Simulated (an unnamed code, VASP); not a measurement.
# SiO2 in two plane-wave programs, part 3 of 4

Wanted: the spread between two codes on one cell, functional and k mesh.

VASP 6.6.1 and the unnamed code.

So far: The structure; the unnamed code: zone-centre phonons, LDA; VASP: zone-centre phonons, LDA.

### Step 3. VASP: zone-centre phonons, LDA (continued)

Level of this step: LDA; plane waves and PAW (Si, O) (VASP).

Numbers of over 12 decimals in the logs are rounded to 6 here.

From OUTCAR (step 3):

```text
ion  position               nearest neighbor table
   1  0.465  0.000  0.333-   4 1.61   8 1.61   9 1.61   5 1.61   3 3.04   3 3.04   2 3.04   2 3.04

  LATTYP: Found a hexagonal cell.
 ALAT       =     4.8732749174
 C/A-ratio  =     1.1026954584

 Subroutine GETGRP returns: Found  6 space group operations
 (whereof  2 operations were pure point group operations)

The static configuration has the point symmetry C_2 .
 The point group associated with its full space group is D_3 .

 Found     17 irreducible k-points:

   k-points           NKPTS =     17   k-points in BZ     NKDIM =     17   number of bands    NBANDS=     33

   dimension x,y,z NGX =    36 NGY =   36 NGZ =   40
   dimension x,y,z NGXF=    72 NGYF=   72 NGZF=   80

   ENCUT  =  520.0 eV  38.22 Ry    6.18 a.u.   9.06  9.06  9.99*2*pi/ulx,y,z

   NELECT =      48.0000    total number of electrons

 k-points in reciprocal lattice and weights: Automatic mesh
   0.00000000  0.00000000  0.00000000       0.010
   0.20000000 -0.00000000  0.00000000       0.060
   0.40000000 -0.00000000  0.00000000       0.060
   0.20000000  0.20000000  0.00000000       0.060
   0.40000000  0.20000000  0.00000000       0.060
   0.00000000  0.00000000  0.25000000       0.020
   0.20000000 -0.00000000  0.25000000       0.060
   0.00000000  0.20000000  0.25000000       0.060
   0.40000000 -0.00000000  0.25000000       0.060
[...]
0.20000000  0.20000000  0.50000000       0.060
   0.40000000  0.20000000  0.50000000       0.060

 average (electrostatic) potential at core
       1 -87.9106       2 -87.9106       3 -87.9106       4 -73.3152       5 -73.3152
       6 -73.3152       7 -73.3152       8 -73.3152       9 -73.3152

  Total        0.0030334      0.0030334      0.0019224      0.0000000      0.0000000      0.0000000
  in kB        0.0439741      0.0439741      0.0278676      0.0000000      0.0000000      0.0000000
  external PRESSURE =       0.0386053 kB  Pullay stress =       0.0000000 kB

  energy-cutoff  :      520.00
  volume of cell :      110.52
      direct lattice vectors                 reciprocal lattice vectors
     4.873274917  0.000000000  0.000000000     0.205200818  0.118472747  0.000000000
    -2.436637459  4.220379886  0.000000000     0.000000000  0.236945495  0.000000000
     0.000000000  0.000000000  5.373738119     0.000000000  0.000000000  0.186090200

 POSITION                                       TOTAL-FORCE (eV/Angst)
 -----------------------------------------------------------------------------------
      2.26489      0.00000      1.79125        -0.005078     -0.000000      0.000000
     -1.13245      1.96146      3.58249         0.002539     -0.004398      0.000000
      1.30419      2.25892      0.00000         0.002539      0.004398      0.000000
      1.33279      1.16495      1.18723         0.000306      0.000734     -0.002341
      3.19800      0.57175      2.97848        -0.000789     -0.000102     -0.002341
      2.77912      2.48368      4.76972         0.000483     -0.000632     -0.002341
[...]
2    -0.03281    -1.08174    -0.07215
    3    -0.74257    -0.14950    -1.71425
 ion    8
    1    -1.31429    -0.49128     0.30677
    2    -0.43558    -1.98949     0.67564
    3     0.24181     0.71783    -1.71425
 ion    9
    1    -1.41934     0.49624     0.43174
    2     0.55193    -1.88443    -0.60349
    3     0.50076    -0.56833    -1.71425

 Eigenvectors and eigenvalues of the dynamical matrix
 ----------------------------------------------------

   1 f  =   34.435033 THz   216.361695 2PiTHz 1148.629070 cm-1   142.411790 meV
             X         Y         Z           dx          dy          dz
      2.264893  0.000000  1.791246    -0.004471    0.000000   -0.000000
     -1.132447  1.961455  3.582492    -0.081098   -0.044240   -0.260025
      1.304191  2.258925  0.000000    -0.081098    0.044240    0.260025
      1.332790  1.164950  1.187232    -0.133047    0.332931   -0.269603
      3.198004  0.571755  2.978478     0.219989    0.309972    0.277960
      2.779119  2.483675  4.769724     0.023587    0.015713   -0.008357
      0.342481  1.736705  4.186506     0.023587   -0.015713    0.008357
     -1.103848  3.055430  2.395260    -0.133047   -0.332931    0.269603
      0.761366  3.648625  0.604014     0.219989   -0.309972   -0.277960

   2 f  =   34.435033 THz   216.361695 2PiTHz 1148.629070 cm-1   142.411790 meV
             X         Y         Z           dx          dy          dz
      2.264893  0.000000  1.791246    -0.000000   -0.106640    0.300251
     -1.132447  1.961455  3.582492    -0.044240   -0.030013   -0.150126
      1.304191  2.258925  0.000000     0.044240   -0.030013   -0.150126
      1.332790  1.164950  1.187232    -0.106146    0.206733   -0.165305
      3.198004  0.571755  2.978478    -0.129106   -0.146303   -0.150831
      2.779119  2.483675  4.769724    -0.423364    0.050099    0.316135
      0.342481  1.736705  4.186506     0.423364    0.050099    0.316135
     -1.103848  3.055430  2.395260     0.106146    0.206733   -0.165305
      0.761366  3.648625  0.604014     0.129106   -0.146303   -0.150831

   3 f  =   32.538985 THz   204.448474 2PiTHz 1085.383716 cm-1   134.570369 meV
             X         Y         Z           dx          dy          dz
      2.264893  0.000000  1.791246    -0.274401   -0.000000   -0.000000
     -1.132447  1.961455  3.582492     0.137201   -0.237639    0.000000
      1.304191  2.258925  0.000000     0.137201    0.237639   -0.000000
      1.332790  1.164950  1.187232     0.111172   -0.259433    0.222157
      3.198004  0.571755  2.978478     0.169090    0.225994    0.222157
      2.779119  2.483675  4.769724    -0.280262    0.033439    0.222157
      0.342481  1.736705  4.186506    -0.280262   -0.033439   -0.222157
     -1.103848  3.055430  2.395260     0.111172    0.259433   -0.222157
      0.761366  3.648625  0.604014     0.169090   -0.225994   -0.222157

   4 f  =   32.391491 THz   203.521741 2PiTHz 1080.463843 cm-1   133.960383 meV
             X         Y         Z           dx          dy          dz
      2.264893  0.000000  1.791246     0.000000    0.104824   -0.270105
     -1.132447  1.961455  3.582492    -0.090780   -0.052412   -0.270105
      1.304191  2.258925  0.000000     0.090780   -0.052412   -0.270105
      1.332790  1.164950  1.187232     0.136135   -0.272288    0.178944
      3.198004  0.571755  2.978478     0.167741    0.254040    0.178944
      2.779119  2.483675  4.769724    -0.303876    0.018248    0.178944
      0.342481  1.736705  4.186506     0.303876    0.018248    0.178944
     -1.103848  3.055430  2.395260    -0.136135   -0.272288    0.178944
      0.761366  3.648625  0.604014    -0.167741    0.254040    0.178944

   5 f  =   32.082754 THz   201.581887 2PiTHz 1070.165474 cm-1   132.683549 meV
             X         Y         Z           dx          dy          dz
      2.264893  0.000000  1.791246     0.000000    0.339558    0.106561
     -1.132447  1.961455  3.582492     0.064193    0.228373   -0.053280
      1.304191  2.258925  0.000000    -0.064193    0.228373   -0.053280
      1.332790  1.164950  1.187232     0.139565   -0.295740    0.264329
      3.198004  0.571755  2.978478    -0.227768   -0.268077   -0.274209
      2.779119  2.483675  4.769724    -0.020145    0.036210    0.009880
      0.342481  1.736705  4.186506     0.020145    0.036210    0.009880
     -1.103848  3.055430  2.395260    -0.139565   -0.295740    0.264329
      0.761366  3.648625  0.604014     0.227768   -0.268077   -0.274209

   6 f  =   32.082754 THz   201.581887 2PiTHz 1070.165473 cm-1   132.683549 meV
             X         Y         Z           dx          dy          dz
      2.264893  0.000000  1.791246    -0.191311    0.000000    0.000000
     -1.132447  1.961455  3.582492    -0.302496   -0.064193    0.092284
      1.304191  2.258925  0.000000    -0.302496    0.064193   -0.092284
      1.332790  1.164950  1.187232     0.055998   -0.211796    0.164019
      3.198004  0.571755  2.978478     0.083661    0.155536    0.146906
      2.779119  2.483675  4.769724     0.387948   -0.052087   -0.310925
      0.342481  1.736705  4.186506     0.387948    0.052087    0.310925
     -1.103848  3.055430  2.395260     0.055998    0.211796   -0.164019
      0.761366  3.648625  0.604014     0.083661   -0.155536   -0.146906

   7 f  =   23.738079 THz   149.150752 2PiTHz  791.817100 cm-1    98.172764 meV
             X         Y         Z           dx          dy          dz
      2.264893  0.000000  1.791246     0.000001    0.308783    0.156999
     -1.132447  1.961455  3.582492     0.405304   -0.393225   -0.078500
      1.304191  2.258925  0.000000    -0.405305   -0.393224   -0.078500
      1.332790  1.164950  1.187232     0.126671    0.000566   -0.072046
      3.198004  0.571755  2.978478    -0.043417    0.112150   -0.053572
      2.779119  2.483675  4.769724     0.138262    0.203659    0.125618
      0.342481  1.736705  4.186506    -0.138262    0.203659    0.125618
     -1.103848  3.055430  2.395260    -0.126672    0.000566   -0.072046
      0.761366  3.648625  0.604014     0.043416    0.112150   -0.053572

   8 f  =   23.738079 THz   149.150752 2PiTHz  791.817100 cm-1    98.172764 meV
             X         Y         Z           dx          dy          dz
      2.264893  0.000000  1.791246    -0.627227    0.000000    0.000000
     -1.132447  1.961455  3.582492     0.074781    0.405304   -0.135966
      1.304191  2.258925  0.000000     0.074780   -0.405305    0.135965
      1.332790  1.164950  1.187232     0.210351   -0.021007   -0.103455
      3.198004  0.571755  2.978478     0.098767   -0.191095    0.114121
      2.779119  2.483675  4.769724     0.007258   -0.009416   -0.010666
      0.342481  1.736705  4.186506     0.007258    0.009416    0.010666
     -1.103848  3.055430  2.395260     0.210350    0.021007    0.103455
      0.761366  3.648625  0.604014     0.098767    0.191095   -0.114122

   9 f  =   23.086461 THz   145.056512 2PiTHz  770.081446 cm-1    95.477888 meV
             X         Y         Z           dx          dy          dz
      2.264893  0.000000  1.791246    -0.000000   -0.524387   -0.159329
     -1.132447  1.961455  3.582492     0.454133    0.262194   -0.159329
      1.304191  2.258925  0.000000    -0.454133    0.262194   -0.159329
      1.332790  1.164950  1.187232    -0.072090    0.011454    0.105615
      3.198004  0.571755  2.978478     0.026126   -0.068159    0.105615
      2.779119  2.483675  4.769724     0.045964    0.056705    0.105615
      0.342481  1.736705  4.186506    -0.045964    0.056705    0.105615
     -1.103848  3.055430  2.395260     0.072090    0.011454    0.105615
      0.761366  3.648625  0.604014    -0.026126   -0.068159    0.105615

  10 f  =   20.758214 THz   130.427705 2PiTHz  692.419485 cm-1    85.849036 meV
             X         Y         Z           dx          dy          dz
      2.264893  0.000000  1.791246    -0.000000   -0.232680    0.628883
     -1.132447  1.961455  3.582492    -0.140017    0.009838   -0.314438
      1.304191  2.258925  0.000000     0.140019    0.009837   -0.314444
      1.332790  1.164950  1.187232    -0.124002   -0.077235    0.143457
      3.198004  0.571755  2.978478    -0.002485    0.241559   -0.081876
      2.779119  2.483675  4.769724     0.212840   -0.023075   -0.061581
    [... 205 further lines ...]
     -1.103848  3.055430  2.395260    -0.003024    0.296294   -0.002169
      0.761366  3.648625  0.604014     0.001337    0.297303    0.003084

 MACROSCOPIC STATIC DIELECTRIC TENSOR IONIC CONTRIBUTION
 ------------------------------------------------------
           2.130703    -0.000000     0.000000
          -0.000000     2.130703    -0.000000
           0.000000    -0.000000     2.305546
 ------------------------------------------------------

 ELASTIC MODULI CONTR FROM IONIC RELAXATION (kBar)
 Direction    XX          YY          ZZ          XY          YZ          ZX
 --------------------------------------------------------------------------------
 XX       -2798.7752   -841.1904  -1384.4442     -0.0000   -380.3349     -0.0000
 YY        -841.1904  -2798.7752  -1384.4442      0.0000    380.3349      0.0000
 ZZ       -1384.4442  -1384.4442  -2147.9753     -0.0000      0.0000      0.0000
 XY          -0.0000      0.0000     -0.0000   -978.8257     -0.0000   -381.7253
 YZ        -380.3349    380.3349      0.0000     -0.0000  -1282.6321     -0.0000
 ZX          -0.0000      0.0000      0.0000   -381.7253     -0.0000  -1287.4424
 --------------------------------------------------------------------------------

 PIEZOELECTRIC TENSOR IONIC CONTR  for field in x, y, z        (C/m^2)
          XX          YY          ZZ          XY          YZ          ZX
  --------------------------------------------------------------------------------
  x     0.33092    -0.33092     0.00000     0.00000    -0.14305     0.00000
  y    -0.00000     0.00000    -0.00000    -0.33092    -0.00000     0.14551
  z     0.00000     0.00000     0.00000     0.00489    -0.00000    -0.00000
```

The gap is read on the k-mesh alone, so it is an upper bound where the band edges lie off the mesh. Energies printed during the response cycles are not total energies of the cell.

### Step 4. Side by side

Known differences besides the PAW data sets themselves: the two LDA forms differ slightly; the cutoff is 420 eV in the unnamed code and 520 eV in VASP; the unnamed code makes its cores anew for this functional, VASP keeps those of its LDA data sets. Total energies have different zeros and are not compared.

The two programs side by side:

```
                                     quantity  unnamed   VASP  difference
                                        ε∞ xx    2.52    2.51     +0.41 %
                                        ε∞ yy    2.52    2.51     +0.41 %
                                        ε∞ zz    2.56    2.55     +0.43 %
Born charge of Si1 (mean of the diagonal) (e)    3.37    3.35       +0.02
 Born charge of O4 (mean of the diagonal) (e)   -1.68   -1.67       -0.01
                           mode 4 to 5 (cm⁻¹)   131.4   129.1     +1.76 %
                                mode 6 (cm⁻¹)   224.2   224.2     +0.01 %
                           mode 7 to 8 (cm⁻¹)   256.3   255.0     +0.51 %
                                mode 9 (cm⁻¹)   337.4   337.1     +0.10 %
                               mode 10 (cm⁻¹)   341.4   342.0     -0.18 %
                         mode 11 to 12 (cm⁻¹)   374.6   375.0     -0.12 %
                         mode 13 to 14 (cm⁻¹)   434.4   435.6     -0.28 %
                               mode 15 (cm⁻¹)   455.3   455.2     +0.01 %
                               mode 16 (cm⁻¹)   482.3   482.3     -0.01 %
                         mode 17 to 18 (cm⁻¹)   690.3   692.4     -0.31 %
                               mode 19 (cm⁻¹)   767.0   770.1     -0.40 %
                         mode 20 to 21 (cm⁻¹)   791.2   791.8     -0.08 %
                         mode 22 to 23 (cm⁻¹)  1057.9  1070.2     -1.15 %
                               mode 24 (cm⁻¹)  1068.1  1080.5     -1.15 %
                               mode 25 (cm⁻¹)  1073.0  1085.4     -1.14 %
                         mode 26 to 27 (cm⁻¹)  1141.6  1148.6     -0.61 %
```

### Step 5. The unnamed code: single point, HSE06

With cell and atoms fixed, the geometry can't cause a difference; cores, projectors, grids and the points listed under the comparison can.

Input file input.yaml:

```yaml
crystal:
  lattice:
    - [4.9539048163, 0.0, 0.0]
    - [0.0, 4.9539048163, 0.0]
    - [0.0, 0.0, 6.875823409]
  atoms:
    - { symbol: Si, position: [0.8046252255, 0.8046252255, 0.5] }
    - { symbol: Si, position: [0.6953747745, 0.3046252255, 0.25] }
    - { symbol: Si, position: [0.1953747745, 0.1953747745, 0.0] }
    - { symbol: Si, position: [0.3046252255, 0.6953747745, 0.75] }
    - { symbol: O, position: [0.262442153, 0.3869858034, 0.8169970931] }
    - { symbol: O, position: [0.1130141966, 0.762442153, 0.5669970931] }
    - { symbol: O, position: [0.737557847, 0.6130141966, 0.3169970931] }
    - { symbol: O, position: [0.8869858034, 0.237557847, 0.0669970931] }
    - { symbol: O, position: [0.762442153, 0.1130141966, 0.4330029069] }
    - { symbol: O, position: [0.6130141966, 0.737557847, 0.6830029069] }
    - { symbol: O, position: [0.237557847, 0.8869858034, 0.9330029069] }
    - { symbol: O, position: [0.3869858034, 0.262442153, 0.1830029069] }
hamiltonian:
  xc: { exchange: pbe, correlation: pbe, exx: { coeff: 0.25, omega: 0.2 } }
  pseudopotentials: { kind: paw }
kpoints:
  mp_grid: { grid: [3, 3, 2] }
scf:
  occupations: { method: gaussian, width: 0.02 }
  n_extra_bands: 7
output:
  forces: true
  stress: true
  eigenvalues: true
```

Started as:

```sh
$ dft run input.yaml --threads 4 --pin off --max-ram 9216MiB --backend cpu --events-out ev --progress --plain --runs-dir out
```

What it wrote:

```text
[...]
--- Band table (eV; the first three rows and the last of 6) ---
  k-point 0: bands = [... 28 lower, -0.5121, -0.1365, -0.1365, 0.2028, 7.7956, 11.0171, 11.0171, 11.6349, ... 3 higher]
  k-point 1: bands = [... 28 lower, -0.3764, -0.3764, -0.2089, -0.2089, 9.1106, 9.1106, 11.6741, 11.6741, ... 3 higher]
  k-point 2: bands = [... 28 lower, -0.5965, -0.4173, -0.2417, -0.1058, 8.8948, 11.0403, 11.2954, 11.3785, ... 3 higher]
  k-point 5: bands = [... 28 lower, -0.6864, -0.6864, -0.1371, -0.1371, 10.5287, 10.5287, 11.6317, 11.6317, ... 3 higher]
[key lines of the parts left out:]
Free energy (F): -7097.738931 eV
Fermi energy:    3.999184 eV
P = ⅓ Tr σ = 1.0935 GPa (10.935 kbar)
```

Wall time 18 s (4 threads of Arm Neoverse V1, shared host); peak memory 1.2 GiB.

The run ends at a pressure of 1.09 GPa, with forces up to 0.034 eV/Å.

(Part 3 of 4 ends here.)

[Lines on the potential files, build, host, timing and source positions are cut from VASP's logs without a mark.]

[Logs are printed without paths, hosts, clocks, repeated set-up lines and the standing remarks that a program may print on its own settings, such as how far it seeks lower states.]

[Hosts, paths, dates, database ids (printed as entryN), source tags and the programs' standing remarks are cut or masked in the printed files.]
